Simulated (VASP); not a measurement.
# ScGa3 (Pm-3m) in VASP: single point with r2SCAN

Aim: the single point of ScGa3 with r2SCAN.

All numbers are computed with VASP 6.6.1; they aren't measurements. Logs are shortened: lines on timing, memory, paths and dates and some standing lists are left out, and cuts for length are marked.

### Step 1. The cell of the first run

Symmetry: Pm-3m, No. 221, cubic system. The conventional cell has a = 4.095 Å, b = 4.095 Å, c = 4.095 Å, α = 90.00°, β = 90.00°, γ = 90.00°. Within 3.8 Å of Sc (site symmetry m-3m) lie 12 Ga at 2.90 Å. Ga (site symmetry 4/mmm) has 4 Sc at 2.90 Å and 8 Ga at 2.90 Å within 3.8 Å.

### Step 2. Single point, r2SCAN

The input, POSCAR:

```
ScGa3
1.0
    4.0950000000      0.0000000000      0.0000000000
    0.0000000000      4.0950000000      0.0000000000
    0.0000000000      0.0000000000      4.0950000000
Sc Ga
1 3
Direct
    0.0000000000      0.0000000000      0.0000000000
    0.0000000000      0.5000000000      0.5000000000
    0.5000000000      0.0000000000      0.5000000000
    0.5000000000      0.5000000000      0.0000000000
```

The input, INCAR.step1:

```
ALGO     = Normal         # electronic algorithm
EDIFF    = 1E-5           # SCF threshold, eV
ENCUT    = 550            # plane-wave cutoff, eV
GGA      = PE             # functional
GGA_COMPAT= F            
ISMEAR   = -1             # smearing method
LASPH    = T              # aspherical terms in the spheres
LCHARG   = F              # write CHGCAR
LREAL    = F              # projectors in reciprocal space
LWAVE    = T              # write WAVECAR
NBANDS   = 33             # bands
NELM     = 120            # most SCF steps
PREC     = Accurate       # precision mode
SIGMA    = 0.05           # smearing width, eV
```

The input, INCAR.step2:

```
ALGO     = Normal         # electronic algorithm
EDIFF    = 1E-6           # SCF threshold, eV
ENCUT    = 550            # plane-wave cutoff, eV
GGA_COMPAT= F            
ISIF     = 2              # what is computed and relaxed
ISMEAR   = -1             # smearing method
ISTART   = 1            
LASPH    = T              # aspherical terms in the spheres
LCHARG   = F              # write CHGCAR
LMIXTAU  = T            
LREAL    = F              # projectors in reciprocal space
LWAVE    = F              # write WAVECAR
METAGGA  = R2SCAN         # meta-GGA
NBANDS   = 33             # bands
NELM     = 120            # most SCF steps
PREC     = Accurate       # precision mode
SIGMA    = 0.05           # smearing width, eV
```

The input, KPOINTS:

```
k-points
0
Gamma
  6 6 6
```

Potentials or basis: VASP PAW PBE potentials, release 64 (Sc_sv, Ga_d).

Command:

```bash
$ cat potpaw_PBE.64/Sc_sv/POTCAR potpaw_PBE.64/Ga_d/POTCAR > POTCAR
$ cp INCAR.step1 INCAR
$ mpirun -np 1 vasp_std > vasp.out
$ cp INCAR.step2 INCAR
$ mpirun -np 1 vasp_std > vasp.out
```

OUTCAR:

```text
EDIFF = 1E-6
   ENCUT = 550
   ISIF = 2
   ISMEAR = -1
   ISTART = 1
   LASPH = T
   LREAL = F
   METAGGA = R2SCAN
   NELM = 120
   PREC = Accurate

 ion  position               nearest neighbor table
   1  0.000  0.000  0.000-   2 2.90   3 2.90   4 2.90   2 2.90   3 2.90   2 2.90   4 2.90   2 2.90
                             3 2.90   4 2.90   3 2.90   4 2.90
   2  0.000  0.500  0.500-   1 2.90   3 2.90   4 2.90   1 2.90   4 2.90   1 2.90   3 2.90   1 2.90
                             3 2.90   4 2.90   4 2.90   3 2.90
   3  0.500  0.000  0.500-   1 2.90   2 2.90   4 2.90   1 2.90   4 2.90   2 2.90   4 2.90   4 2.90
                             1 2.90   2 2.90   1 2.90   2 2.90
   4  0.500  0.500  0.000-   1 2.90   2 2.90   3 2.90   2 2.90   3 2.90   1 2.90   3 2.90   3 2.90
                             1 2.90   2 2.90   2 2.90   1 2.90

  LATTYP: Found a simple cubic cell.
 ALAT       =     4.0950000000

  Lattice vectors:

 A1 = (   4.0950000000,   0.0000000000,   0.0000000000)
 A2 = (   0.0000000000,   4.0950000000,   0.0000000000)
 A3 = (   0.0000000000,   0.0000000000,   4.0950000000)

Analysis of symmetry for initial positions (statically):
=====================================================================
 Subroutine PRICEL returns:
 Original cell was already a primitive cell.

 Routine SETGRP: Setting up the symmetry group for a
 simple cubic supercell.

 Subroutine GETGRP returns: Found 48 space group operations
 (whereof 48 operations were pure point group operations)
 out of a pool of 48 trial point group operations.

The static configuration has the point symmetry O_h .

Analysis of symmetry for dynamics (positions and initial velocities):
=====================================================================
 Subroutine PRICEL returns:
 Original cell was already a primitive cell.

 Routine SETGRP: Setting up the symmetry group for a
 simple cubic supercell.

 Subroutine GETGRP returns: Found 48 space group operations
 (whereof 48 operations were pure point group operations)
 out of a pool of 48 trial point group operations.

The dynamic configuration has the point symmetry O_h .

 Subroutine INISYM returns: Found 48 space group operations
 (whereof 48 operations are pure point group operations),
 and found     1 'primitive' translations

----------------------------------------------------------------------------------------

                                     Primitive cell

  volume of cell :      68.6692

  direct lattice vectors                    reciprocal lattice vectors
     4.095000000  0.000000000  0.000000000     0.244200244  0.000000000  0.000000000
     0.000000000  4.095000000  0.000000000     0.000000000  0.244200244  0.000000000
     0.000000000  0.000000000  4.095000000     0.000000000  0.000000000  0.244200244

  length of vectors
     4.095000000  4.095000000  4.095000000     0.244200244  0.244200244  0.244200244

  position of ions in fractional coordinates (direct lattice)
     0.000000000  0.000000000  0.000000000
     0.000000000  0.500000000  0.500000000
     0.500000000  0.000000000  0.500000000
     0.500000000  0.500000000  0.000000000

  ion indices of the primitive-cell ions
   primitive index   ion index
                 1           1
                 2           2
                 3           3
                 4           4

----------------------------------------------------------------------------------------

 KPOINTS: k-points

Automatic generation of k-mesh.
 Grid dimensions read from file:
 generate k-points for:    6    6    6

 Generating k-lattice:

  Cartesian coordinates                     Fractional coordinates (reciprocal lattice)
     0.040700041  0.000000000  0.000000000     0.166666667  0.000000000  0.000000000
     0.000000000  0.040700041  0.000000000     0.000000000  0.166666667  0.000000000
     0.000000000  0.000000000  0.040700041     0.000000000  0.000000000  0.166666667

  Length of vectors
     0.040700041  0.040700041  0.040700041

  Shift w.r.t. Gamma in fractional coordinates (k-lattice)
     0.000000000  0.000000000  0.000000000

 Subroutine IBZKPT returns following result:
 ===========================================

 Found     20 irreducible k-points:

 Following reciprocal coordinates:
            Coordinates               Weight
  0.000000  0.000000  0.000000      1.000000
  0.166667  0.000000  0.000000      6.000000
  0.333333  0.000000  0.000000      6.000000
  0.500000  0.000000  0.000000      3.000000
  0.166667  0.166667  0.000000     12.000000
  0.333333  0.166667  0.000000     24.000000
[... 12 lines left out ...]
  0.500000  0.500000  0.333333      6.000000
  0.500000  0.500000  0.500000      1.000000
   k-points           NKPTS =     20   k-points in BZ     NKDIM =     20   number of bands    NBANDS=     33
   number of dos      NEDOS =    301   number of ions     NIONS =      4
   total plane-waves  NPLWV =  32768
   dimension x,y,z NGX =    32 NGY =   32 NGZ =   32
   dimension x,y,z NGXF=    64 NGYF=   64 NGZF=   64
   ions per type =               1   3
   NGX,Y,Z   is equivalent  to a cutoff of  12.99, 12.99, 12.99 a.u.
   NGXF,Y,Z  is equivalent  to a cutoff of  25.98, 25.98, 25.98 a.u.
 SYSTEM =  unknown system
   PREC   = accura    normal or accurate (medium, high low for compatibility)
   ISTART =      1    job   : 0-new  1-cont  2-samecut
   ICHARG =      0    charge: 1-file 2-atom 10-const
   ISPIN  =      1    spin polarized calculation?
   LNONCOLLINEAR =      F non collinear calculations
   LSORBIT =      F    spin-orbit coupling
   LASPH  =      T    aspherical Exc in radial PAW
   ENCUT  =  550.0 eV  40.42 Ry    6.36 a.u.   7.83  7.83  7.83*2*pi/ulx,y,z
   NELM   =    120;   NELMIN=  2; NELMDL=  0     # of ELM steps
   EDIFF  = 0.1E-05   stopping-criterion for ELM
   LREAL  =      F    real-space projection
   EDIFFG = 0.1E-04   stopping-criterion for IOM
   NSW    =      0    number of steps for IOM
   IBRION =     -1    ionic relax: 0-MD 1-quasi-New 2-CG
   NFREE  =      0    steps in history (QN), initial steepest desc. (CG)
   ISIF   =      2    stress and relaxation
   ISYM   =      2    0-nonsym 1-usesym 2-fastsym
   POTIM  = 0.5000    time-step for ionic-motion
   TEBEG  =    0.0;   TEEND  =   0.0 temperature during run
   PSTRESS=    0.0 pullay stress
   NELECT =      50.0000    total number of electrons
   NUPDOWN=      -1.0000    fix difference up-down
   EMIN   =  10.00;   EMAX   =-10.00  energy-range for DOS
   EFERMI =   0.00;   METHOD = LEGACY
   ISMEAR =    -1;   SIGMA  =   0.05  broadening in eV -4-tet -1-fermi 0-gaus
   EFERMI_NEDOS =   21; number of points for ismear=-14 and -15
   IALGO  =     38    algorithm
   IMIX   =      4    mixing-type and parameters
     AMIX     =   0.40;   BMIX     =  1.00
     AMIX_MAG =   1.60;   BMIX_MAG =  1.00
  volume/ion in A,a.u.               =      17.17       115.85
  Fermi-wavevector in a.u.,A,eV,Ry     =   1.472802  2.783192 29.513005  2.169145
  Thomas-Fermi vector in A             =   2.587772
   LORBIT       =      0    0 simple, 1 ext, 2 COOP (PROOUT), +10 PAW based schemes
   METAGGA = R2SCAN    functional components
   LHFCALC =     F    Hartree Fock is set to
   AEXX    =    0.0000 exact exchange contribution
   IVDW    =     0    specifies the selected vdW correction
   LEPSILON=     F    determine dielectric tensor
   LRPA    =     F    only Hartree local field effects (RPA)
 non-spin polarized calculation
  energy-cutoff  :      550.00
  volume of cell :       68.67
 maximum number of plane-waves:      2040
 NGX is ok and might be reduce to    32
   NGX = 15   NGY = 15   NGZ = 15

 number of electron      50.0000022 magnetization

 Free energy of the ion-electron system (eV)
  ---------------------------------------------------
  ext. energy  EPLUGINS =         0.00000000
  ---------------------------------------------------
  free energy    TOTEN  =       -47.80175234 eV

  energy without entropy =      -47.79649544  energy(sigma->0) =      -47.79912389

 E-fermi :   6.4334     XC(G=0): -12.6132

 val. band max:        6.3683709105   @ k =   0.3333   0.3333   0.0000
 cond. band min:       6.6830357418   @ k =   0.5000   0.3333   0.1667
 fundamental gap:      0.3146648313
 Fermi energy:         6.4334410176

 k-point     1 :       0.0000    0.0000    0.0000
  band No.  band energies     occupation
      1     -45.0836      2.00000
      2     -22.7923      2.00000
      3     -22.7923      2.00000
      4     -22.7923      2.00000
      5      -9.2761      2.00000
      6      -9.2608      2.00000
[... 25 lines left out ...]
     32      11.5873      0.00000
     33      11.5873      0.00000

 k-point     2 :       0.1667    0.0000    0.0000
  band No.  band energies     occupation
      1     -45.0832      2.00000
      2     -22.8008      2.00000
      3     -22.7920      2.00000
      4     -22.7920      2.00000
      5      -9.2536      2.00000
      6      -9.2527      2.00000
[... 25 lines left out ...]
     32      11.8189      0.00000
     33      11.8189      0.00000

 k-point     3 :       0.3333    0.0000    0.0000
  band No.  band energies     occupation
      1     -45.0826      2.00000
      2     -22.8179      2.00000
      3     -22.7912      2.00000
      4     -22.7912      2.00000
      5      -9.2383      2.00000
      6      -9.1960      2.00000
[... 25 lines left out ...]
     32      11.1544      0.00000
     33      11.6221      0.00000

 k-point     4 :       0.5000    0.0000    0.0000
  band No.  band energies     occupation
      1     -45.0822      2.00000
      2     -22.8263      2.00000
      3     -22.7909      2.00000
      4     -22.7909      2.00000
      5      -9.2299      2.00000
      6      -9.1589      2.00000
[... 529 lines left out ...]
     32      11.1802      0.00000
     33      14.0683      0.00000

 k-point    19 :       0.5000    0.5000    0.3333
  band No.  band energies     occupation
      1     -45.0801      2.00000
      2     -22.8168      2.00000
      3     -22.8168      2.00000
      4     -22.8089      2.00000
      5      -9.1683      2.00000
      6      -9.1670      2.00000
[... 25 lines left out ...]
     32      10.3048      0.00000
     33      15.5378      0.00000

 k-point    20 :       0.5000    0.5000    0.5000
  band No.  band energies     occupation
      1     -45.0798      2.00000
      2     -22.8154      2.00000
      3     -22.8154      2.00000
      4     -22.8154      2.00000
      5      -9.1831      2.00000
      6      -9.1831      2.00000
[... 25 lines left out ...]
     32      10.3166      0.00000
     33      17.4312      0.00000

------------------------ aborting loop because EDIFF is reached ----------------------------------------

  FORCE on cell =-STRESS in cart. coord.  units (eV):
  Direction    XX          YY          ZZ          XY          YZ          ZX
  --------------------------------------------------------------------------------------
  -------------------------------------------------------------------------------------
  Total       -0.3020794     -0.3020794     -0.3020794      0.0000000     -0.0000000     -0.0000000
  in kB       -7.0480672     -7.0480672     -7.0480672      0.0000000     -0.0000000     -0.0000000
  external PRESSURE =      -7.0480672 kB  Pullay stress =       0.0000000 kB

 VOLUME and BASIS-vectors are now :
 -----------------------------------------------------------------------------
  energy-cutoff  :      550.00
  volume of cell :       68.67
      direct lattice vectors                 reciprocal lattice vectors
     4.095000000  0.000000000  0.000000000     0.244200244  0.000000000  0.000000000
     0.000000000  4.095000000  0.000000000     0.000000000  0.244200244  0.000000000
     0.000000000  0.000000000  4.095000000     0.000000000  0.000000000  0.244200244

 POSITION                                       TOTAL-FORCE (eV/Angst)
 -----------------------------------------------------------------------------------
      0.00000      0.00000      0.00000         0.000000      0.000000      0.000000
      0.00000      2.04750      2.04750         0.000000      0.000000      0.000000
      2.04750      0.00000      2.04750         0.000000      0.000000      0.000000
      2.04750      2.04750      0.00000         0.000000      0.000000      0.000000
 -----------------------------------------------------------------------------------
    total drift:                                0.000000     -0.000000     -0.000000

  FREE ENERGIE OF THE ION-ELECTRON SYSTEM (eV)
  ---------------------------------------------------
  free  energy   TOTEN  =       -47.8017523429 eV

  energy  without entropy=      -47.7964954354  energy(sigma->0) =      -47.79912389
```

It took 2.6 min on 1 thread of Intel Xeon (Emerald Rapids), shared host; peak memory 0.2 GiB.

What came out:

```yaml
Free_energy: -47.8018 eV
Pressure: -0.7 GPa
Band_gap_on_the_k_mesh: zero (bands 25 and 26 overlap by 3.84 eV)
```

Levels at points of the mesh, in eV from the Fermi level:
```csv
k point,band 23,band 24,band 25,band 26,band 27,band 28
"(0.00, 0.00, 0.00)",-2.22,-2.22,-2.22,1.85,1.85,1.85
"(0.50, 0.00, 0.00)",-1.83,-1.26,-1.18,1.41,1.41,1.97
"(0.50, 0.50, 0.00)",-4.69,-0.49,-0.49,1.55,2.00,2.50
"(0.50, 0.50, 0.50)",-4.76,-3.41,-3.41,-3.41,2.60,2.77
```

Caveat: the PAW data sets were made with another functional, which shifts forces and pressure a little.

The gap in the log of VASP goes by the Fermi energy; the results here count the filled bands.